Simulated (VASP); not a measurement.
# Li2S (Fm-3m) in VASP: single point with HSE06

Aim: the single point of Li2S with HSE06.

Everything below comes from runs of VASP 6.6.1. Logs are shortened: lines on timing, memory, paths and dates and some standing lists are left out, and cuts for length are marked.

### Step 1. The cell of the first run

Symmetry: Fm-3m, No. 225, cubic system. Conventional cell: a = 5.673 Å, b = 5.673 Å, c = 5.673 Å, α = 90.00°, β = 90.00°, γ = 90.00°. Within 3.2 Å of Li (site symmetry -43m) lie 4 S at 2.46 Å and 6 Li at 2.84 Å. S (site symmetry m-3m) has 8 Li at 2.46 Å within 3.2 Å.

### Step 2. Single point, HSE06

POSCAR reads:

```
Li2S
1.0
    0.0000000000      2.8363064318      2.8363064318
    2.8363064318      0.0000000000      2.8363064318
    2.8363064318      2.8363064318      0.0000000000
Li S
2 1
Direct
    0.2500000000      0.2500000000      0.2500000000
    0.7500000000      0.7500000000      0.7500000000
    0.0000000000      0.0000000000      0.0000000000
```

INCAR.step1 reads:

```
  PREC = Accurate
  ENCUT = 520
  EDIFF = 1E-5
  ISMEAR = 0
  SIGMA = 0.02
  LREAL = F
  LASPH = T
  NELM = 100
  ALGO = Normal
  ISIF = 2
  LWAVE = T
  LCHARG = F
  NBANDS = 13
  GGA = PE
  LUSENCCL = F
```

INCAR.step2 reads:

```
  PREC = Accurate
  ENCUT = 520
  EDIFF = 1E-7
  ISMEAR = 0
  SIGMA = 0.02
  LREAL = F
  LASPH = T
  NELM = 100
  ALGO = Normal
  ISIF = 2
  LWAVE = F
  LCHARG = F
  GGA = PE
  LHFCALC = T
  HFSCREEN = 0.2079
  PRECFOCK = Normal
  NBANDS = 13
  ISTART = 1
  LUSENCCL = F
```

KPOINTS reads:

```
regular mesh
0
Gamma
  6 6 6
```

Potentials or basis: VASP PAW PBE potentials, release 64 (Li_sv, S).

On the command line:

```bash
cat potpaw_PBE.64/Li_sv/POTCAR potpaw_PBE.64/S/POTCAR > POTCAR
cp INCAR.step1 INCAR
mpirun -np 1 vasp_std > vasp.out
cp INCAR.step2 INCAR
mpirun -np 1 vasp_std > vasp.out
```

OUTCAR:

```text
PREC = Accurate
   ENCUT = 520
   EDIFF = 1E-7
   ISMEAR = 0
   LREAL = F
   LASPH = T
   NELM = 100
   ISIF = 2
   GGA = PE
   LHFCALC = T
   HFSCREEN = 0.2079
   PRECFOCK = Normal
   ISTART = 1

 ion  position               nearest neighbor table
   1  0.250  0.250  0.250-   3 2.46   3 2.46   3 2.46   3 2.46
   2  0.750  0.750  0.750-   3 2.46   3 2.46   3 2.46   3 2.46
   3  0.000  0.000  0.000-   2 2.46   2 2.46   2 2.46   1 2.46   2 2.46   1 2.46   1 2.46   1 2.46

  LATTYP: Found a face centered cubic cell.
 ALAT       =     5.6726128636

  Lattice vectors:

 A1 = (   0.0000000000,   2.8363064318,   2.8363064318)
 A2 = (   2.8363064318,   0.0000000000,   2.8363064318)
 A3 = (   2.8363064318,   2.8363064318,   0.0000000000)

Analysis of symmetry for initial positions (statically):
=====================================================================
 Subroutine PRICEL returns:
 Original cell was already a primitive cell.

 Routine SETGRP: Setting up the symmetry group for a
 face centered cubic supercell.

 Subroutine GETGRP returns: Found 48 space group operations
 (whereof 48 operations were pure point group operations)
 out of a pool of 48 trial point group operations.

The static configuration has the point symmetry O_h .

Analysis of symmetry for dynamics (positions and initial velocities):
=====================================================================
 Subroutine PRICEL returns:
 Original cell was already a primitive cell.

 Routine SETGRP: Setting up the symmetry group for a
 face centered cubic supercell.

 Subroutine GETGRP returns: Found 48 space group operations
 (whereof 48 operations were pure point group operations)
 out of a pool of 48 trial point group operations.

The dynamic configuration has the point symmetry O_h .

 Subroutine INISYM returns: Found 48 space group operations
 (whereof 48 operations are pure point group operations),
 and found     1 'primitive' translations

----------------------------------------------------------------------------------------

                                     Primitive cell

  volume of cell :      45.6341

  direct lattice vectors                    reciprocal lattice vectors
     0.000000000  2.836306432  2.836306432    -0.176285607  0.176285607  0.176285607
     2.836306432  0.000000000  2.836306432     0.176285607 -0.176285607  0.176285607
     2.836306432  2.836306432  0.000000000     0.176285607  0.176285607 -0.176285607

  length of vectors
     4.011143023  4.011143023  4.011143023     0.305335627  0.305335627  0.305335627

  position of ions in fractional coordinates (direct lattice)
     0.250000000  0.250000000  0.250000000
     0.750000000  0.750000000  0.750000000
     0.000000000  0.000000000  0.000000000

  ion indices of the primitive-cell ions
   primitive index   ion index
                 1           1
                 2           2
                 3           3

----------------------------------------------------------------------------------------

 KPOINTS: regular mesh

Automatic generation of k-mesh.
 Grid dimensions read from file:
 generate k-points for:    6    6    6

 Generating k-lattice:

  Cartesian coordinates                     Fractional coordinates (reciprocal lattice)
    -0.029380934  0.029380934  0.029380934     0.166666667  0.000000000  0.000000000
     0.029380934 -0.029380934  0.029380934     0.000000000  0.166666667  0.000000000
     0.029380934  0.029380934 -0.029380934     0.000000000  0.000000000  0.166666667

  Length of vectors
     0.050889271  0.050889271  0.050889271

  Shift w.r.t. Gamma in fractional coordinates (k-lattice)
     0.000000000  0.000000000  0.000000000

 Subroutine IBZKPT returns following result:
 ===========================================

 Found     16 irreducible k-points:

 Following reciprocal coordinates:
            Coordinates               Weight
  0.000000  0.000000  0.000000      1.000000
  0.166667  0.000000  0.000000      8.000000
  0.333333  0.000000  0.000000      8.000000
  0.500000  0.000000  0.000000      4.000000
  0.166667  0.166667  0.000000      6.000000
  0.333333  0.166667  0.000000     24.000000
[... 8 lines left out ...]
 -0.333333  0.333333  0.166667     24.000000
 -0.333333  0.500000  0.166667     12.000000
   k-points           NKPTS =     16   k-points in BZ     NKDIM =    216   number of bands    NBANDS=     13
   number of dos      NEDOS =    301   number of ions     NIONS =      3
   total plane-waves  NPLWV =  27000
   dimension x,y,z NGX =    30 NGY =   30 NGZ =   30
   dimension x,y,z NGXF=    60 NGYF=   60 NGZF=   60
   ions per type =               2   1
   NGX,Y,Z   is equivalent  to a cutoff of  12.43, 12.43, 12.43 a.u.
   NGXF,Y,Z  is equivalent  to a cutoff of  24.87, 24.87, 24.87 a.u.
 SYSTEM =  unknown system
   PREC   = accura    normal or accurate (medium, high low for compatibility)
   ISTART =      1    job   : 0-new  1-cont  2-samecut
   ICHARG =      0    charge: 1-file 2-atom 10-const
   ISPIN  =      1    spin polarized calculation?
   LNONCOLLINEAR =      F non collinear calculations
   LSORBIT =      F    spin-orbit coupling
   LASPH  =      T    aspherical Exc in radial PAW
   ENCUT  =  520.0 eV  38.22 Ry    6.18 a.u.   7.46  7.46  7.46*2*pi/ulx,y,z
   NELM   =    100;   NELMIN=  2; NELMDL=  0     # of ELM steps
   EDIFF  = 0.1E-06   stopping-criterion for ELM
   LREAL  =      F    real-space projection
   EDIFFG = 0.1E-05   stopping-criterion for IOM
   NSW    =      0    number of steps for IOM
   IBRION =     -1    ionic relax: 0-MD 1-quasi-New 2-CG
   NFREE  =      0    steps in history (QN), initial steepest desc. (CG)
   ISIF   =      2    stress and relaxation
   ISYM   =      3    0-nonsym 1-usesym 2-fastsym
   POTIM  = 0.5000    time-step for ionic-motion
   TEBEG  =    0.0;   TEEND  =   0.0 temperature during run
   PSTRESS=    0.0 pullay stress
   NELECT =      12.0000    total number of electrons
   NUPDOWN=      -1.0000    fix difference up-down
   EMIN   =  10.00;   EMAX   =-10.00  energy-range for DOS
   EFERMI =   0.00;   METHOD = LEGACY
   ISMEAR =     0;   SIGMA  =   0.02  broadening in eV -4-tet -1-fermi 0-gaus
   EFERMI_NEDOS =   21; number of points for ismear=-14 and -15
   IALGO  =     38    algorithm
   IMIX   =      1    mixing-type and parameters
     AMIX     =   0.40;   BMIX     =  1.00
     AMIX_MAG =   1.60;   BMIX_MAG =  1.00
  volume/ion in A,a.u.               =      15.21       102.65
  Fermi-wavevector in a.u.,A,eV,Ry     =   1.048831  1.982003 14.967035  1.100046
  Thomas-Fermi vector in A             =   2.183769
   LORBIT       =      0    0 simple, 1 ext, 2 COOP (PROOUT), +10 PAW based schemes
   GGA     = PE    functional components
   LHFCALC =     T    Hartree Fock is set to
   PRECFOCK=normal    Normal, Fast or Accurate (Low or Medium for compatibility)
   ENCUT4O =  -1.0   cutoff for four orbital integrals eV
   NKREDX  =     1    reduce k-point grid by
   NKREDY  =     1    reduce k-point grid by
   NKREDZ  =     1    reduce k-point grid by
   AEXX    =    0.2500 exact exchange contribution
   HFSCREEN=    0.2079 screening length (either q_TF or 0.3 A-1)
   HFSCREENC=   0.2079 screening length for correlation (either q_TF or 0.3 A-1)
   ENCUTFOCK=  -1.0 apply spherical cutoff to Coloumb kernel
   IVDW    =     0    specifies the selected vdW correction
   LEPSILON=     F    determine dielectric tensor
   LRPA    =     F    only Hartree local field effects (RPA)
 non-spin polarized calculation
 Gauss-broadening in eV      SIGMA  =   0.02
  energy-cutoff  :      520.00
  volume of cell :       45.63
 maximum number of plane-waves:      1247
 NGX is ok and might be reduce to    30
  NGX = 24; NGY = 24; NGZ = 24

 number of electron      11.9999997 magnetization

 Free energy of the ion-electron system (eV)
  ---------------------------------------------------
  ext. energy  EPLUGINS =         0.00000000
  ---------------------------------------------------
  free energy    TOTEN  =       -13.51631319 eV

  energy without entropy =      -13.51631319  energy(sigma->0) =      -13.51631319

 E-fermi :   1.1095     XC(G=0):  -7.1488

 val. band max:        0.8310141376   @ k =   0.0000   0.0000   0.0000
 cond. band min:       5.1544095951   @ k =   0.5000   0.5000   0.0000
 fundamental gap:      4.3233954575
 Fermi energy:         1.1094621989

 k-point     1 :       0.0000    0.0000    0.0000
  band No.  band energies     occupation
      1     -46.2990      2.00000
      2     -46.2528      2.00000
      3     -11.3862      2.00000
      4       0.8310      2.00000
      5       0.8310      2.00000
      6       0.8310      2.00000
      7       6.2317      0.00000
      8       8.2266      0.00000
      9       8.2266      0.00000
     10       8.2266      0.00000
     11      13.3816      0.00000
     12      13.3816      0.00000
     13      14.6350      0.00000

 k-point     2 :       0.1667    0.0000    0.0000
  band No.  band energies     occupation
      1     -46.2957      2.00000
      2     -46.2555      2.00000
      3     -11.2719      2.00000
      4      -0.1988      2.00000
      5       0.6717      2.00000
      6       0.6717      2.00000
      7       6.9230      0.00000
      8       8.6235      0.00000
      9       8.6235      0.00000
     10       8.8799      0.00000
     11      12.0764      0.00000
     12      12.0764      0.00000
     13      14.9062      0.00000
[... 193 lines left out ...]
 k-point    15 :      -0.3333    0.3333    0.1667
  band No.  band energies     occupation
      1     -46.2744      2.00000
      2     -46.2743      2.00000
      3     -10.7589      2.00000
      4      -1.7726      2.00000
      5      -0.8858      2.00000
      6      -0.4534      2.00000
      7       7.5344      0.00000
      8       8.9811      0.00000
      9      11.1720      0.00000
     10      11.7052      0.00000
     11      11.9866      0.00000
     12      14.0998      0.00000
     13      15.7589      0.00000

 k-point    16 :      -0.3333    0.5000    0.1667
  band No.  band energies     occupation
      1     -46.2782      2.00000
      2     -46.2702      2.00000
      3     -10.7203      2.00000
      4      -1.4047      2.00000
      5      -0.9956      2.00000
      6      -0.9767      2.00000
      7       6.5131      0.00000
      8      10.0311      0.00000
      9      10.5157      0.00000
     10      12.3351      0.00000
     11      13.8689      0.00000
     12      14.8441      0.00000
     13      15.0093      0.00000

------------------------ aborting loop because EDIFF is reached ----------------------------------------

  FORCE on cell =-STRESS in cart. coord.  units (eV):
  Direction    XX          YY          ZZ          XY          YZ          ZX
  --------------------------------------------------------------------------------------
  -------------------------------------------------------------------------------------
  Total       -0.0173307     -0.0173307     -0.0173307     -0.0000000     -0.0000000     -0.0000000
  in kB       -0.6084664     -0.6084664     -0.6084664     -0.0000000     -0.0000000     -0.0000000
  external PRESSURE =      -0.6084664 kB  Pullay stress =       0.0000000 kB

 VOLUME and BASIS-vectors are now :
 -----------------------------------------------------------------------------
  energy-cutoff  :      520.00
  volume of cell :       45.63
      direct lattice vectors                 reciprocal lattice vectors
     0.000000000  2.836306432  2.836306432    -0.176285607  0.176285607  0.176285607
     2.836306432  0.000000000  2.836306432     0.176285607 -0.176285607  0.176285607
     2.836306432  2.836306432  0.000000000     0.176285607  0.176285607 -0.176285607

 POSITION                                       TOTAL-FORCE (eV/Angst)
 -----------------------------------------------------------------------------------
      1.41815      1.41815      1.41815         0.000000      0.000000      0.000000
      4.25446      4.25446      4.25446        -0.000000     -0.000000     -0.000000
      0.00000      0.00000      0.00000         0.000000      0.000000      0.000000
 -----------------------------------------------------------------------------------
    total drift:                               -0.000003      0.000001      0.000002

  FREE ENERGIE OF THE ION-ELECTRON SYSTEM (eV)
  ---------------------------------------------------
  free  energy   TOTEN  =       -13.5163131939 eV

  energy  without entropy=      -13.5163131939  energy(sigma->0) =      -13.51631319
```

Wall time 25 min (1 × NVIDIA H100 80GB with 1 thread of AMD EPYC 7R13 (Zen 3), shared host); peak memory 1.2 GiB.

What came out:

```
Free energy            : -13.5163 eV
Band gap on the k mesh : 4.32 eV (least direct gap 5.40 eV)
```

Caveat: the cutoff is under 1.25 times the usual one of these potentials, so pressure, stress and relaxed cells hold a basis-set (Pulay) error; the PAW data sets were made with another functional, which shifts forces and pressure a little.
